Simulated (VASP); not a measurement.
# SbAs in VASP: notebook

The runs below take SbAs through single point, with PBE+D3(BJ).

Everything below comes from runs of VASP 6.6.1. Logs are shortened: lines on timing, memory, paths and dates and some standing lists are left out, and cuts for length are marked.

**1. The cell of the first run**

The cell holds a slab with vacuum, 4 atoms: a = 3.824 Å, b = 3.824 Å, c = 20.539 Å, α = 90.00°, β = 90.00°, γ = 120.00°.

**2. Single point, PBE+D3(BJ) (layers slid over each other, then relaxed in part)**

INCAR

```
SYSTEM = SbAs
PREC = Accurate
ENCUT = 400
EDIFF = 1E-6
ISMEAR = 0
SIGMA = 0.05
LREAL = .FALSE.
LASPH = .TRUE.
NELM = 120
ALGO = Normal
ISIF = 2
LWAVE = .FALSE.
LCHARG = .FALSE.
LDIPOL = .TRUE.
IDIPOL = 3
DIPOL = 0.5 0.5 0.359
GGA = PE
IVDW = 12
NBANDS = 18
GGA_COMPAT = .FALSE.
NELMDL = -8
```

KPOINTS

```
Automatic mesh
0
G
  9 9 1
  0 0 0
```

POSCAR

```
SbAs
1.0
    3.8235948151      0.0000000000      0.0000000000
   -1.9117974075      3.3113302437      0.0000000000
    0.0000000000      0.0000000000     20.5390142210
Sb As
2 2
Direct
    0.3333333333      0.6666666667      0.2190952278
    1.0000000000      1.0000000000      0.4248610940
    0.6666666667      0.3333333333      0.2930645150
    0.6666666667      1.3333333333      0.4988674142
```

Potentials or basis: VASP PAW PBE potentials, release 64 (Sb, As).

Started as:

```sh
> cat potpaw_PBE.64/Sb/POTCAR potpaw_PBE.64/As/POTCAR > POTCAR
> mpirun -np 1 vasp_std > vasp.out
```

OUTCAR:

```text
SYSTEM = SbAs
   PREC = Accurate
   ENCUT = 400
   EDIFF = 1E-6
   ISMEAR = 0
   LREAL = .FALSE.
   LASPH = .TRUE.
   NELM = 120
   ISIF = 2
   GGA = PE
   IVDW = 12
   NELMDL = -8
 IVDW          = 12

 ion  position               nearest neighbor table
   1  0.333  0.667  0.219-   3 2.68   3 2.68   3 2.68
   2  0.000  0.000  0.425-   4 2.68   4 2.68   4 2.68
   3  0.667  0.333  0.293-   1 2.68   1 2.68   1 2.68
   4  0.667  0.333  0.499-   2 2.68   2 2.68   2 2.68

  LATTYP: Found a hexagonal cell.
 ALAT       =     3.8235948151
 C/A-ratio  =     5.3716502962

  Lattice vectors:

 A1 = (   3.8235948151,   0.0000000000,   0.0000000000)
 A2 = (  -1.9117974075,   3.3113302437,   0.0000000000)
 A3 = (   0.0000000000,   0.0000000000,  20.5390142210)

Analysis of symmetry for initial positions (statically):
=====================================================================
 Subroutine PRICEL returns:
 Original cell was already a primitive cell.

 Routine SETGRP: Setting up the symmetry group for a
 hexagonal supercell.

 Subroutine GETGRP returns: Found  6 space group operations
 (whereof  6 operations were pure point group operations)
 out of a pool of 24 trial point group operations.

The static configuration has the point symmetry C_3v.

Analysis of symmetry for dynamics (positions and initial velocities):
=====================================================================
 Subroutine PRICEL returns:
 Original cell was already a primitive cell.

 Routine SETGRP: Setting up the symmetry group for a
 hexagonal supercell.

 Subroutine GETGRP returns: Found  6 space group operations
 (whereof  6 operations were pure point group operations)
 out of a pool of 24 trial point group operations.

The dynamic configuration has the point symmetry C_3v.

 Subroutine INISYM returns: Found  6 space group operations
 (whereof  6 operations are pure point group operations),
 and found     1 'primitive' translations

----------------------------------------------------------------------------------------

                                     Primitive cell

  volume of cell :     260.0483

  direct lattice vectors                    reciprocal lattice vectors
     3.823594815  0.000000000  0.000000000     0.261533988  0.150996718  0.000000000
    -1.911797407  3.311330244  0.000000000     0.000000000  0.301993437  0.000000000
     0.000000000  0.000000000 20.539014221     0.000000000  0.000000000  0.048687828

  length of vectors
     3.823594815  3.823594815 20.539014221     0.301993437  0.301993437  0.048687828

  position of ions in fractional coordinates (direct lattice)
     0.333333333  0.666666667  0.219095228
     0.000000000  0.000000000  0.424861094
     0.666666667  0.333333333  0.293064515
     0.666666667  0.333333333  0.498867414

  ion indices of the primitive-cell ions
   primitive index   ion index
                 1           1
                 2           2
                 3           3
                 4           4

----------------------------------------------------------------------------------------

 KPOINTS: Automatic mesh

Automatic generation of k-mesh.
 Grid dimensions read from file:
 generate k-points for:    9    9    1

 Generating k-lattice:

  Cartesian coordinates                     Fractional coordinates (reciprocal lattice)
     0.029059332  0.016777413  0.000000000     0.111111111 -0.000000000  0.000000000
     0.000000000  0.033554826  0.000000000     0.000000000  0.111111111  0.000000000
     0.000000000  0.000000000  0.048687828     0.000000000  0.000000000  1.000000000

  Length of vectors
     0.033554826  0.033554826  0.048687828

  Shift w.r.t. Gamma in fractional coordinates (k-lattice)
     0.000000000  0.000000000  0.000000000

 Subroutine IBZKPT returns following result:
 ===========================================

 Found     12 irreducible k-points:

 Following reciprocal coordinates:
            Coordinates               Weight
  0.000000  0.000000  0.000000      1.000000
  0.111111 -0.000000  0.000000      6.000000
  0.222222  0.000000  0.000000      6.000000
  0.333333  0.000000  0.000000      6.000000
  0.444444  0.000000  0.000000      6.000000
  0.111111  0.111111  0.000000      6.000000
  0.222222  0.111111  0.000000     12.000000
  0.333333  0.111111  0.000000     12.000000
  0.444444  0.111111  0.000000      6.000000
  0.222222  0.222222  0.000000      6.000000
  0.333333  0.222222  0.000000     12.000000
  0.333333  0.333333  0.000000      2.000000
   k-points           NKPTS =     12   k-points in BZ     NKDIM =     12   number of bands    NBANDS=     18
   number of dos      NEDOS =    301   number of ions     NIONS =      4
   total plane-waves  NPLWV = 109760
   dimension x,y,z NGX =    28 NGY =   28 NGZ =  140
   dimension x,y,z NGXF=    56 NGYF=   56 NGZF=  280
   ions per type =               2   2
   NGX,Y,Z   is equivalent  to a cutoff of  12.17, 12.17, 11.33 a.u.
   NGXF,Y,Z  is equivalent  to a cutoff of  24.35, 24.35, 22.66 a.u.
 SYSTEM =  SbAs
   PREC   = accura    normal or accurate (medium, high low for compatibility)
   ISTART =      0    job   : 0-new  1-cont  2-samecut
   ICHARG =      2    charge: 1-file 2-atom 10-const
   ISPIN  =      1    spin polarized calculation?
   LNONCOLLINEAR =      F non collinear calculations
   LSORBIT =      F    spin-orbit coupling
   LASPH  =      T    aspherical Exc in radial PAW
   ENCUT  =  400.0 eV  29.40 Ry    5.42 a.u.   6.24  6.24 33.49*2*pi/ulx,y,z
   NELM   =    120;   NELMIN=  2; NELMDL= -8     # of ELM steps
   EDIFF  = 0.1E-05   stopping-criterion for ELM
   LREAL  =      F    real-space projection
   EDIFFG = 0.1E-04   stopping-criterion for IOM
   NSW    =      0    number of steps for IOM
   IBRION =     -1    ionic relax: 0-MD 1-quasi-New 2-CG
   NFREE  =      0    steps in history (QN), initial steepest desc. (CG)
   ISIF   =      2    stress and relaxation
   ISYM   =      2    0-nonsym 1-usesym 2-fastsym
   POTIM  = 0.5000    time-step for ionic-motion
   TEBEG  =    0.0;   TEEND  =   0.0 temperature during run
   PSTRESS=    0.0 pullay stress
   NELECT =      20.0000    total number of electrons
   NUPDOWN=      -1.0000    fix difference up-down
   EMIN   =  10.00;   EMAX   =-10.00  energy-range for DOS
   EFERMI =   0.00;   METHOD = LEGACY
   ISMEAR =     0;   SIGMA  =   0.05  broadening in eV -4-tet -1-fermi 0-gaus
   EFERMI_NEDOS =   21; number of points for ismear=-14 and -15
   IALGO  =     38    algorithm
   IMIX   =      4    mixing-type and parameters
     AMIX     =   0.40;   BMIX     =  1.00
     AMIX_MAG =   1.60;   BMIX_MAG =  1.00
  volume/ion in A,a.u.               =      65.01       438.72
  Fermi-wavevector in a.u.,A,eV,Ry     =   0.696199  1.315626  6.594653  0.484693
  Thomas-Fermi vector in A             =   1.779183
   LORBIT       =      0    0 simple, 1 ext, 2 COOP (PROOUT), +10 PAW based schemes
   GGA     = PE    functional components
   LHFCALC =     F    Hartree Fock is set to
   AEXX    =    0.0000 exact exchange contribution
   IVDW    =    12    specifies the selected vdW correction
   LEPSILON=     F    determine dielectric tensor
   LRPA    =     F    only Hartree local field effects (RPA)
 non-spin polarized calculation
 Gauss-broadening in eV      SIGMA  =   0.05
  energy-cutoff  :      400.00
  volume of cell :      260.05
 maximum number of plane-waves:      4734
 NGX is ok and might be reduce to    28
   NGX = 13   NGY = 13   NGZ = 67

 dipolmoment           0.000000      0.000000     -0.026505 electrons x Angstroem

 number of electron      20.0000000 magnetization

 dipolmoment           0.000000      0.000000      0.027059 electrons x Angstroem

 Free energy of the ion-electron system (eV)
  ---------------------------------------------------
  ext. energy  EPLUGINS =         0.00000000
  ---------------------------------------------------
  free energy    TOTEN  =       -17.38662055 eV

  energy without entropy =      -17.38662055  energy(sigma->0) =      -17.38662055

 E-fermi :   0.0777     XC(G=0):  -4.5721

 val. band max:       -0.1060867528   @ k =   0.1111  -0.0000   0.0000
 cond. band min:       0.2614420125   @ k =   0.3333   0.0000   0.0000
 fundamental gap:      0.3675287652
 Fermi energy:         0.0776896162

 k-point     1 :       0.0000    0.0000    0.0000
  band No.  band energies     occupation
      1     -13.5612      2.00000
      2     -13.1916      2.00000
      3      -8.4092      2.00000
      4      -6.9827      2.00000
      5      -2.2566      2.00000
      6      -0.9881      2.00000
[... 10 lines left out ...]
     17       3.6595      0.00000
     18       4.0873      0.00000

 k-point     2 :       0.1111   -0.0000    0.0000
  band No.  band energies     occupation
      1     -13.4138      2.00000
      2     -13.0463      2.00000
      3      -8.3377      2.00000
      4      -7.0172      2.00000
      5      -2.4394      2.00000
      6      -2.1293      2.00000
[... 10 lines left out ...]
     17       3.8610      0.00000
     18       4.2676      0.00000

 k-point     3 :       0.2222    0.0000    0.0000
  band No.  band energies     occupation
      1     -12.9819      2.00000
      2     -12.6224      2.00000
      3      -8.2134      2.00000
      4      -7.2837      2.00000
      5      -3.8594      2.00000
      6      -3.3367      2.00000
[... 10 lines left out ...]
     17       4.3430      0.00000
     18       4.6965      0.00000

 k-point     4 :       0.3333    0.0000    0.0000
  band No.  band energies     occupation
      1     -12.3124      2.00000
      2     -11.9731      2.00000
      3      -8.3959      2.00000
      4      -8.0283      2.00000
      5      -4.8010      2.00000
      6      -3.8222      2.00000
[... 10 lines left out ...]
     17       4.7188      0.00000
     18       5.2874      0.00000

 k-point     5 :       0.4444    0.0000    0.0000
  band No.  band energies     occupation
      1     -11.6052      2.00000
      2     -11.3115      2.00000
      3      -9.0974      2.00000
      4      -8.7980      2.00000
      5      -4.7694      2.00000
      6      -3.9379      2.00000
[... 10 lines left out ...]
     17       4.8697      0.00000
     18       5.5734      0.00000

 k-point     6 :       0.1111    0.1111    0.0000
  band No.  band energies     occupation
      1     -13.1237      2.00000
      2     -12.7612      2.00000
      3      -8.2360      2.00000
      4      -7.1645      2.00000
      5      -3.3859      2.00000
      6      -2.9565      2.00000
[... 10 lines left out ...]
     17       4.2551      0.00000
     18       4.5564      0.00000

 k-point     7 :       0.2222    0.1111    0.0000
  band No.  band energies     occupation
      1     -12.5678      2.00000
      2     -12.2187      2.00000
      3      -8.2399      2.00000
      4      -7.6900      2.00000
      5      -4.4387      2.00000
      6      -3.5909      2.00000
[... 10 lines left out ...]
     17       4.6920      0.00000
     18       5.1255      0.00000

 k-point     8 :       0.3333    0.1111    0.0000
  band No.  band energies     occupation
      1     -11.8387      2.00000
      2     -11.5210      2.00000
      3      -8.7418      2.00000
      4      -8.5171      2.00000
      5      -4.7786      2.00000
      6      -3.9704      2.00000
[... 10 lines left out ...]
     17       5.0515      0.00000
     18       5.7761      0.00000

 k-point     9 :       0.4444    0.1111    0.0000
  band No.  band energies     occupation
      1     -11.3675      2.00000
      2     -11.0908      2.00000
      3      -9.2650      2.00000
      4      -8.9813      2.00000
      5      -4.6096      2.00000
      6      -4.2083      2.00000
[... 10 lines left out ...]
     17       5.1382      0.00000
     18       5.7372      0.00000

 k-point    10 :       0.2222    0.2222    0.0000
  band No.  band energies     occupation
      1     -11.9307      2.00000
      2     -11.6042      2.00000
      3      -8.5406      2.00000
      4      -8.3842      2.00000
      5      -4.5688      2.00000
      6      -4.0740      2.00000
[... 10 lines left out ...]
     17       5.3383      0.00000
     18       5.7730      0.00000

 k-point    11 :       0.3333    0.2222    0.0000
  band No.  band energies     occupation
      1     -11.2619      2.00000
      2     -10.9737      2.00000
      3      -9.1593      2.00000
      4      -9.0274      2.00000
      5      -4.6821      2.00000
      6      -4.5707      2.00000
[... 10 lines left out ...]
     17       5.6907      0.00000
     18       6.1904      0.00000

 k-point    12 :       0.3333    0.3333    0.0000
  band No.  band energies     occupation
      1     -10.9337      2.00000
      2     -10.6561      2.00000
      3      -9.3604      2.00000
      4      -9.3559      2.00000
      5      -5.0063      2.00000
      6      -4.8355      2.00000
[... 10 lines left out ...]
     17       6.7028      0.00000
     18       7.1142      0.00000

------------------------ aborting loop because EDIFF is reached ----------------------------------------

 vacuum level on the upper side and lower side of the slab       (xc-potential included)         0.005        -0.363

 Edisp (eV)   -1.27294

 E8    (eV) :    -0.5900

  FORCE on cell =-STRESS in cart. coord.  units (eV):
  Direction    XX          YY          ZZ          XY          YZ          ZX
  --------------------------------------------------------------------------------------
  -------------------------------------------------------------------------------------
  Total       0.86105     0.86105     0.18996     0.00000     0.00000     0.00000
  in kB       5.30498     5.30498     1.17033     0.00000     0.00000     0.00000
  external pressure =        3.93 kB  Pullay stress =        0.00 kB

 VOLUME and BASIS-vectors are now :
 -----------------------------------------------------------------------------
  energy-cutoff  :      400.00
  volume of cell :      260.05
      direct lattice vectors                 reciprocal lattice vectors
     3.823594815  0.000000000  0.000000000     0.261533988  0.150996718  0.000000000
    -1.911797407  3.311330244  0.000000000     0.000000000  0.301993437  0.000000000
     0.000000000  0.000000000 20.539014221     0.000000000  0.000000000  0.048687828

 POSITION                                       TOTAL-FORCE (eV/Angst)
 -----------------------------------------------------------------------------------
     -0.00000      2.20755      4.50000         0.000000      0.000000     -0.077482
      0.00000      0.00000      8.72623        -0.000000      0.000000     -0.083699
      1.91180      1.10378      6.01926        -0.000000     -0.000000      0.084777
      1.91180      1.10378     10.24624         0.000000      0.000000      0.076405
 -----------------------------------------------------------------------------------
    total drift:                               -0.000000      0.000000     -0.000957

  FREE ENERGIE OF THE ION-ELECTRON SYSTEM (eV)
  ---------------------------------------------------
  free  energy   TOTEN  =       -18.6595636022 eV

  energy  without entropy=      -18.6595635965  energy(sigma->0) =      -18.65956360

 vacuum level on the upper side and lower side of the slab         4.323         3.944
```

Wall time 59 s (1 thread of Intel Xeon (Emerald Rapids), shared host); peak memory 0.33 GiB.

Results:

- Free energy: -18.6596 eV
- Largest force: 0.085 eV/Å
- Band gap on the k mesh: 0.37 eV (least direct gap 1.27 eV)
- Dispersion energy per atom: -0.318 eV

Forces on the atoms (eV/Å):
```
Sb   0.000  0.000 -0.077
Sb   0.000  0.000 -0.084
As   0.000  0.000  0.085
As   0.000  0.000  0.076
```

Caveat: the cell differs from its parent crystal (layers slid over each other, then relaxed in part); semilocal functionals underestimate gaps, and a narrow one can read as zero; spin-orbit coupling is left out, which moves the levels of the heavy elements.

**3. Single point, PBE+D3(BJ)**

INCAR

```
PREC = Accurate
ENCUT = 400
EDIFF = 1E-6
ISMEAR = 0
SIGMA = 0.05
LREAL = F
LASPH = T
NELM = 120
ALGO = Normal
ISIF = 2
LWAVE = F
LCHARG = F
LDIPOL = T
IDIPOL = 3
DIPOL = 0.5 0.5 0.388
GGA = PE
IVDW = 12
NBANDS = 18
GGA_COMPAT = F
NELMDL = -8
```

KPOINTS

```
regular mesh
0
Gamma
  9 9 1
```

POSCAR

```
SbAs
1.0
    3.8235948151      0.0000000000      0.0000000000
   -1.9117974075      3.3113302437      0.0000000000
    0.0000000000      0.0000000000     20.5390142210
Sb As
2 2
Direct
    0.3333333333      0.6666666667      0.2190952278
    0.6666666667      0.3333333333      0.4830838871
    0.6666666667      0.3333333333      0.2931130642
    0.3333333333      0.6666666667      0.5571025214
```

Potentials or basis: VASP PAW PBE potentials, release 64 (Sb, As).

Started as:

```sh
> cat potpaw_PBE.64/Sb/POTCAR potpaw_PBE.64/As/POTCAR > POTCAR
> mpirun -np 1 vasp_std > vasp.out
```

Wall time 53 s (1 thread of Intel Xeon 8481C, shared host); peak memory 0.33 GiB.

The run converged. Its results:

* Free energy: -18.4756 eV
* Largest force: 0.085 eV/Å
* Band gap on the k mesh: 1.04 eV (least direct gap 1.54 eV)
* Dispersion energy per atom: -0.271 eV

Forces on the atoms (eV/Å):
```
Sb   0.000  0.000 -0.085
Sb   0.000  0.000 -0.085
As   0.000  0.000  0.085
As   0.000  0.000  0.084
```

Levels at points of the mesh, in eV from the valence-band top:
```tsv
k point	band 7	band 8	band 9	band 10	band 11	band 12	band 13	band 14
(0.00, 0.00, 0.00)	-0.21	-0.21	0.00	0.00	1.54	2.04	3.12	3.12
```

Caveat: spin-orbit coupling is left out, which moves the levels of the heavy elements.
